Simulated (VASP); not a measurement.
# SbP in VASP: a series of runs

The runs below take SbP through single point, with PBE.

All numbers are computed with VASP 6.6.1; they aren't measurements. Logs are shortened: lines on timing, memory, paths and dates and some standing lists are left out, and cuts for length are marked.

### 1 The cell of the first run

It takes space group P4/mmm (No. 123, tetragonal). Conventional cell: a = 3.567 Å, b = 3.567 Å, c = 3.296 Å, α = 90.00°, β = 90.00°, γ = 90.00°. Sb (site symmetry 4/mmm) has 8 P at 3.01 Å and 6 Sb at 3.30 to 3.57 Å within 4.0 Å. P (site symmetry 4/mmm) has 8 Sb at 3.01 Å and 6 P at 3.30 to 3.57 Å within 4.0 Å.

The cell was generated, and may not be a known phase.

### 2 Single point, PBE

INCAR

```
SYSTEM = SbP
PREC = Accurate ; ENCUT = 500
EDIFF = 1E-6 ; ISMEAR = 0
SIGMA = 0.2 ; LREAL = .False.
LASPH = .True. ; NELM = 120
ALGO = Normal ; ISIF = 2
LWAVE = .False. ; LCHARG = .False.
GGA = PE ; NBANDS = 12
GGA_COMPAT = .False.
```

KPOINTS

```
regular mesh
0
Gamma
  5 5 5
  0 0 0
```

POSCAR

```
SbP
1.0
    3.5665996855      0.0000000000      0.0000000000
    0.0000000000      3.5665996855      0.0000000000
    0.0000000000      0.0000000000      3.2957252178
Sb P
1 1
Direct
    0.0000000000      0.0000000000      0.0000000000
    0.5000000000      0.5000000000      0.5000000000
```

Potentials or basis: VASP PAW PBE potentials, release 64 (Sb, P).

On the command line:

```sh
> cat potpaw_PBE.64/Sb/POTCAR potpaw_PBE.64/P/POTCAR > POTCAR
> mpirun -np 1 vasp_std > vasp.out
```

OUTCAR:

```text
SYSTEM = SbP
   PREC = Accurate
   ENCUT = 500
   EDIFF = 1E-6
   ISMEAR = 0
   LREAL = .False.
   LASPH = .True.
   NELM = 120
   ISIF = 2
   GGA = PE

 ion  position               nearest neighbor table
   1  0.000  0.000  0.000-   2 3.01   2 3.01   2 3.01   2 3.01   2 3.01   2 3.01   2 3.01   2 3.01

   2  0.500  0.500  0.500-   1 3.01   1 3.01   1 3.01   1 3.01   1 3.01   1 3.01   1 3.01   1 3.01

  LATTYP: Found a simple tetragonal cell.
 ALAT       =     3.5665996855
 C/A-ratio  =     0.9240524613

  Lattice vectors:

 A1 = (   3.5665996855,   0.0000000000,   0.0000000000)
 A2 = (   0.0000000000,   3.5665996855,   0.0000000000)
 A3 = (   0.0000000000,   0.0000000000,   3.2957252178)

Analysis of symmetry for initial positions (statically):
=====================================================================
 Subroutine PRICEL returns:
 Original cell was already a primitive cell.

 Routine SETGRP: Setting up the symmetry group for a
 simple tetragonal supercell.

 Subroutine GETGRP returns: Found 16 space group operations
 (whereof 16 operations were pure point group operations)
 out of a pool of 16 trial point group operations.

The static configuration has the point symmetry D_4h.

Analysis of symmetry for dynamics (positions and initial velocities):
=====================================================================
 Subroutine PRICEL returns:
 Original cell was already a primitive cell.

 Routine SETGRP: Setting up the symmetry group for a
 simple tetragonal supercell.

 Subroutine GETGRP returns: Found 16 space group operations
 (whereof 16 operations were pure point group operations)
 out of a pool of 16 trial point group operations.

The dynamic configuration has the point symmetry D_4h.

 Subroutine INISYM returns: Found 16 space group operations
 (whereof 16 operations are pure point group operations),
 and found     1 'primitive' translations

----------------------------------------------------------------------------------------

                                     Primitive cell

  volume of cell :      41.9237

  direct lattice vectors                    reciprocal lattice vectors
     3.566599685  0.000000000  0.000000000     0.280379097  0.000000000  0.000000000
     0.000000000  3.566599685  0.000000000     0.000000000  0.280379097  0.000000000
     0.000000000  0.000000000  3.295725218     0.000000000  0.000000000  0.303423354

  length of vectors
     3.566599685  3.566599685  3.295725218     0.280379097  0.280379097  0.303423354

  position of ions in fractional coordinates (direct lattice)
     0.000000000  0.000000000  0.000000000
     0.500000000  0.500000000  0.500000000

  ion indices of the primitive-cell ions
   primitive index   ion index
                 1           1
                 2           2

----------------------------------------------------------------------------------------

 KPOINTS: regular mesh

Automatic generation of k-mesh.
 Grid dimensions read from file:
 generate k-points for:    5    5    5

 Generating k-lattice:

  Cartesian coordinates                     Fractional coordinates (reciprocal lattice)
     0.056075819  0.000000000  0.000000000     0.200000000  0.000000000  0.000000000
     0.000000000  0.056075819  0.000000000     0.000000000  0.200000000  0.000000000
     0.000000000  0.000000000  0.060684671     0.000000000  0.000000000  0.200000000

  Length of vectors
     0.056075819  0.056075819  0.060684671

  Shift w.r.t. Gamma in fractional coordinates (k-lattice)
     0.000000000  0.000000000  0.000000000

 Subroutine IBZKPT returns following result:
 ===========================================

 Found     18 irreducible k-points:

 Following reciprocal coordinates:
            Coordinates               Weight
  0.000000  0.000000  0.000000      1.000000
  0.200000  0.000000  0.000000      4.000000
  0.400000  0.000000  0.000000      4.000000
  0.200000  0.200000  0.000000      4.000000
  0.400000  0.200000  0.000000      8.000000
  0.400000  0.400000  0.000000      4.000000
[... 10 lines left out ...]
  0.400000  0.200000  0.400000     16.000000
  0.400000  0.400000  0.400000      8.000000
   k-points           NKPTS =     18   k-points in BZ     NKDIM =     18   number of bands    NBANDS=     12
   number of dos      NEDOS =    301   number of ions     NIONS =      2
   total plane-waves  NPLWV =  18816
   dimension x,y,z NGX =    28 NGY =   28 NGZ =   24
   dimension x,y,z NGXF=    56 NGYF=   56 NGZF=   48
   ions per type =               1   1
   NGX,Y,Z   is equivalent  to a cutoff of  13.05, 13.05, 12.11 a.u.
   NGXF,Y,Z  is equivalent  to a cutoff of  26.10, 26.10, 24.21 a.u.
 SYSTEM =  SbP
   PREC   = accura    normal or accurate (medium, high low for compatibility)
   ISTART =      0    job   : 0-new  1-cont  2-samecut
   ICHARG =      2    charge: 1-file 2-atom 10-const
   ISPIN  =      1    spin polarized calculation?
   LNONCOLLINEAR =      F non collinear calculations
   LSORBIT =      F    spin-orbit coupling
   LASPH  =      T    aspherical Exc in radial PAW
   ENCUT  =  500.0 eV  36.75 Ry    6.06 a.u.   6.50  6.50  6.01*2*pi/ulx,y,z
   NELM   =    120;   NELMIN=  2; NELMDL= -5     # of ELM steps
   EDIFF  = 0.1E-05   stopping-criterion for ELM
   LREAL  =      F    real-space projection
   EDIFFG = 0.1E-04   stopping-criterion for IOM
   NSW    =      0    number of steps for IOM
   IBRION =     -1    ionic relax: 0-MD 1-quasi-New 2-CG
   NFREE  =      0    steps in history (QN), initial steepest desc. (CG)
   ISIF   =      2    stress and relaxation
   ISYM   =      2    0-nonsym 1-usesym 2-fastsym
   POTIM  = 0.5000    time-step for ionic-motion
   TEBEG  =    0.0;   TEEND  =   0.0 temperature during run
   PSTRESS=    0.0 pullay stress
   NELECT =      10.0000    total number of electrons
   NUPDOWN=      -1.0000    fix difference up-down
   EMIN   =  10.00;   EMAX   =-10.00  energy-range for DOS
   EFERMI =   0.00;   METHOD = LEGACY
   ISMEAR =     0;   SIGMA  =   0.20  broadening in eV -4-tet -1-fermi 0-gaus
   EFERMI_NEDOS =   21; number of points for ismear=-14 and -15
   IALGO  =     38    algorithm
   IMIX   =      4    mixing-type and parameters
     AMIX     =   0.40;   BMIX     =  1.00
     AMIX_MAG =   1.60;   BMIX_MAG =  1.00
  volume/ion in A,a.u.               =      20.96       141.46
  Fermi-wavevector in a.u.,A,eV,Ry     =   1.015286  1.918612 14.024953  1.030805
  Thomas-Fermi vector in A             =   2.148563
   LORBIT       =      0    0 simple, 1 ext, 2 COOP (PROOUT), +10 PAW based schemes
   GGA     = PE    functional components
   LHFCALC =     F    Hartree Fock is set to
   AEXX    =    0.0000 exact exchange contribution
   IVDW    =     0    specifies the selected vdW correction
   LEPSILON=     F    determine dielectric tensor
   LRPA    =     F    only Hartree local field effects (RPA)
 non-spin polarized calculation
 Gauss-broadening in eV      SIGMA  =   0.20
  energy-cutoff  :      500.00
  volume of cell :       41.92
 maximum number of plane-waves:      1082
 NGX is ok and might be reduce to    28
   NGX = 13   NGY = 13   NGZ = 13

 number of electron      10.0000000 magnetization

 number of electron       9.9999999 magnetization

 Free energy of the ion-electron system (eV)
  ---------------------------------------------------
  ext. energy  EPLUGINS =         0.00000000
  ---------------------------------------------------
  free energy    TOTEN  =        -8.49431755 eV

  energy without entropy =       -8.45241022  energy(sigma->0) =       -8.47336388

 E-fermi :   8.8007     XC(G=0): -10.6517

 val. band max:        8.7341203430   @ k =   0.4000   0.2000   0.4000
 cond. band min:       8.8936945727   @ k =   0.4000   0.2000   0.2000
 fundamental gap:      0.1595742298
 Fermi energy:         8.8007131008

 k-point     1 :       0.0000    0.0000    0.0000
  band No.  band energies     occupation
      1      -5.2931      2.00000
      2       3.1084      2.00000
      3       6.0206      2.00000
      4       6.0206      2.00000
      5       7.5420      2.00000
      6      11.5073      0.00000
      7      12.3547      0.00000
      8      14.4546      0.00000
      9      14.4546      0.00000
     10      15.0369      0.00000
     11      18.9044      0.00000
     12      20.3090      0.00000

 k-point     2 :       0.2000    0.0000    0.0000
  band No.  band energies     occupation
      1      -4.8404      2.00000
      2       1.3537      2.00000
      3       6.4714      2.00000
      4       6.6701      2.00000
      5       7.9613      2.00000
      6      12.4398      0.00000
      7      12.6434      0.00000
      8      12.7459      0.00000
      9      13.8313      0.00000
     10      14.2927      0.00000
     11      18.8788      0.00000
     12      19.9336      0.00000

 k-point     3 :       0.4000    0.0000    0.0000
  band No.  band energies     occupation
      1      -3.5028      2.00000
      2      -1.3216      2.00000
      3       7.7299      2.00000
      4       8.0053      2.00000
      5       9.0677      0.05900
      6      10.1337      0.00000
      7      10.2157      0.00000
      8      11.7417      0.00000
      9      13.7497      0.00000
     10      16.1249      0.00000
     11      18.7811      0.00000
     12      21.2067      0.00000
[... 196 lines left out ...]
 k-point    17 :       0.4000    0.2000    0.4000
  band No.  band energies     occupation
      1      -1.2335      2.00000
      2       0.2766      2.00000
      3       3.2919      2.00000
      4       4.5521      2.00000
      5       6.8493      2.00000
      6       8.7341      1.36227
      7      10.0235      0.00000
      8      11.3929      0.00000
      9      16.5714      0.00000
     10      18.2287      0.00000
     11      18.7153      0.00000
     12      20.3749      0.00000

 k-point    18 :       0.4000    0.4000    0.4000
  band No.  band energies     occupation
      1      -0.4327      2.00000
      2       0.9016      2.00000
      3       4.6686      2.00000
      4       4.7691      2.00000
      5       4.8214      2.00000
      6       6.8496      2.00000
      7       7.4425      2.00000
      8       8.8958      0.50128
      9      20.0224      0.00000
     10      20.9817      0.00000
     11      21.9472      0.00000
     12      23.5457      0.00000

------------------------ aborting loop because EDIFF is reached ----------------------------------------

  FORCE on cell =-STRESS in cart. coord.  units (eV):
  Direction    XX          YY          ZZ          XY          YZ          ZX
  --------------------------------------------------------------------------------------
  -------------------------------------------------------------------------------------
  Total       -0.1777346     -0.1777346     -0.2154401      0.0000000      0.0000000      0.0000000
  in kB       -6.7923917     -6.7923917     -8.2333670      0.0000000      0.0000000      0.0000000
  external PRESSURE =      -7.2727168 kB  Pullay stress =       0.0000000 kB

 VOLUME and BASIS-vectors are now :
 -----------------------------------------------------------------------------
  energy-cutoff  :      500.00
  volume of cell :       41.92
      direct lattice vectors                 reciprocal lattice vectors
     3.566599685  0.000000000  0.000000000     0.280379097  0.000000000  0.000000000
     0.000000000  3.566599685  0.000000000     0.000000000  0.280379097  0.000000000
     0.000000000  0.000000000  3.295725218     0.000000000  0.000000000  0.303423354

 POSITION                                       TOTAL-FORCE (eV/Angst)
 -----------------------------------------------------------------------------------
      0.00000      0.00000      0.00000         0.000000      0.000000      0.000000
      1.78330      1.78330      1.64786         0.000000      0.000000      0.000000
 -----------------------------------------------------------------------------------
    total drift:                               -0.000000      0.000000      0.000000

  FREE ENERGIE OF THE ION-ELECTRON SYSTEM (eV)
  ---------------------------------------------------
  free  energy   TOTEN  =        -8.4943175460 eV

  energy  without entropy=       -8.4524102219  energy(sigma->0) =       -8.47336388
```

Run time: 15 s. Hardware: 1 thread of Intel Xeon 8259CL, shared host; peak memory 0.15 GiB.

What came out:

```yaml
Free_energy: -8.4943 eV
Pressure: -0.7 GPa
Band_gap_on_the_k_mesh: zero (bands 5 and 6 overlap by 2.98 eV)
```

Caveat: the k points lie up to 0.38 Å⁻¹ apart, too coarse for converged energies and pressures of a metal; spin-orbit coupling is left out, which moves the levels of the heavy elements.

### 3 Single point, PBE

This run uses another cell than the first one, of 22.82 Å³/atom.

INCAR

```
SYSTEM = SbP
ALGO = Normal ; EDIFF = 1E-6
ENCUT = 500 ; GGA = PE
GGA_COMPAT = .False. ; ISIF = 2
ISMEAR = 0 ; LASPH = .True.
LCHARG = .False. ; LREAL = .False.
LWAVE = .False. ; NBANDS = 12
NELM = 120 ; PREC = Accurate
SIGMA = 0.2
```

KPOINTS

```
k-points
0
Gamma
  5 5 5
  0 0 0
```

POSCAR

```
SbP
1.0
    3.8898894481      0.0000000000      0.0000000000
    0.0000000000      3.8898894481      0.0000000000
    0.0000000000      0.0000000000      3.0164449647
Sb P
1 1
Direct
    0.5000000000      0.5000000000      0.6044042543
    0.0000000000      0.0000000000      0.6121543657
```

Potentials or basis: VASP PAW PBE potentials, release 64 (Sb, P).

On the command line:

```sh
> cat potpaw_PBE.64/Sb/POTCAR potpaw_PBE.64/P/POTCAR > POTCAR
> mpirun -np 1 vasp_std > vasp.out
```

Run time: 16 s. Hardware: 1 thread of Intel Xeon 8259CL, shared host; peak memory 0.15 GiB.

The run converged. Its results:

```yaml
Free_energy: -8.9703 eV
Pressure: -0.1 GPa
Largest_force: 0.008 eV/Å
Band_gap_on_the_k_mesh: zero (bands 5 and 6 overlap by 5.45 eV)
```

Forces on the atoms (eV/Å):
```
Sb   0.000  0.000  0.008
P    0.000  0.000 -0.008
```

Stress tensor (GPa, compression positive):
```
-0.37  0.00  0.00
 0.00 -0.37  0.00
 0.00  0.00  0.57
```

Levels at points of the mesh, in eV from the Fermi level:
```tsv
k point	band 3	band 4	band 5	band 6	band 7	band 8
(0.00, 0.00, 0.00)	-3.72	-3.72	1.76	2.40	4.71	4.71
```

Caveat: the k points lie up to 0.42 Å⁻¹ apart, too coarse for converged energies and pressures of a metal; spin-orbit coupling is left out, which moves the levels of the heavy elements.

The gap in the log of VASP goes by the Fermi energy; the results here count the filled bands.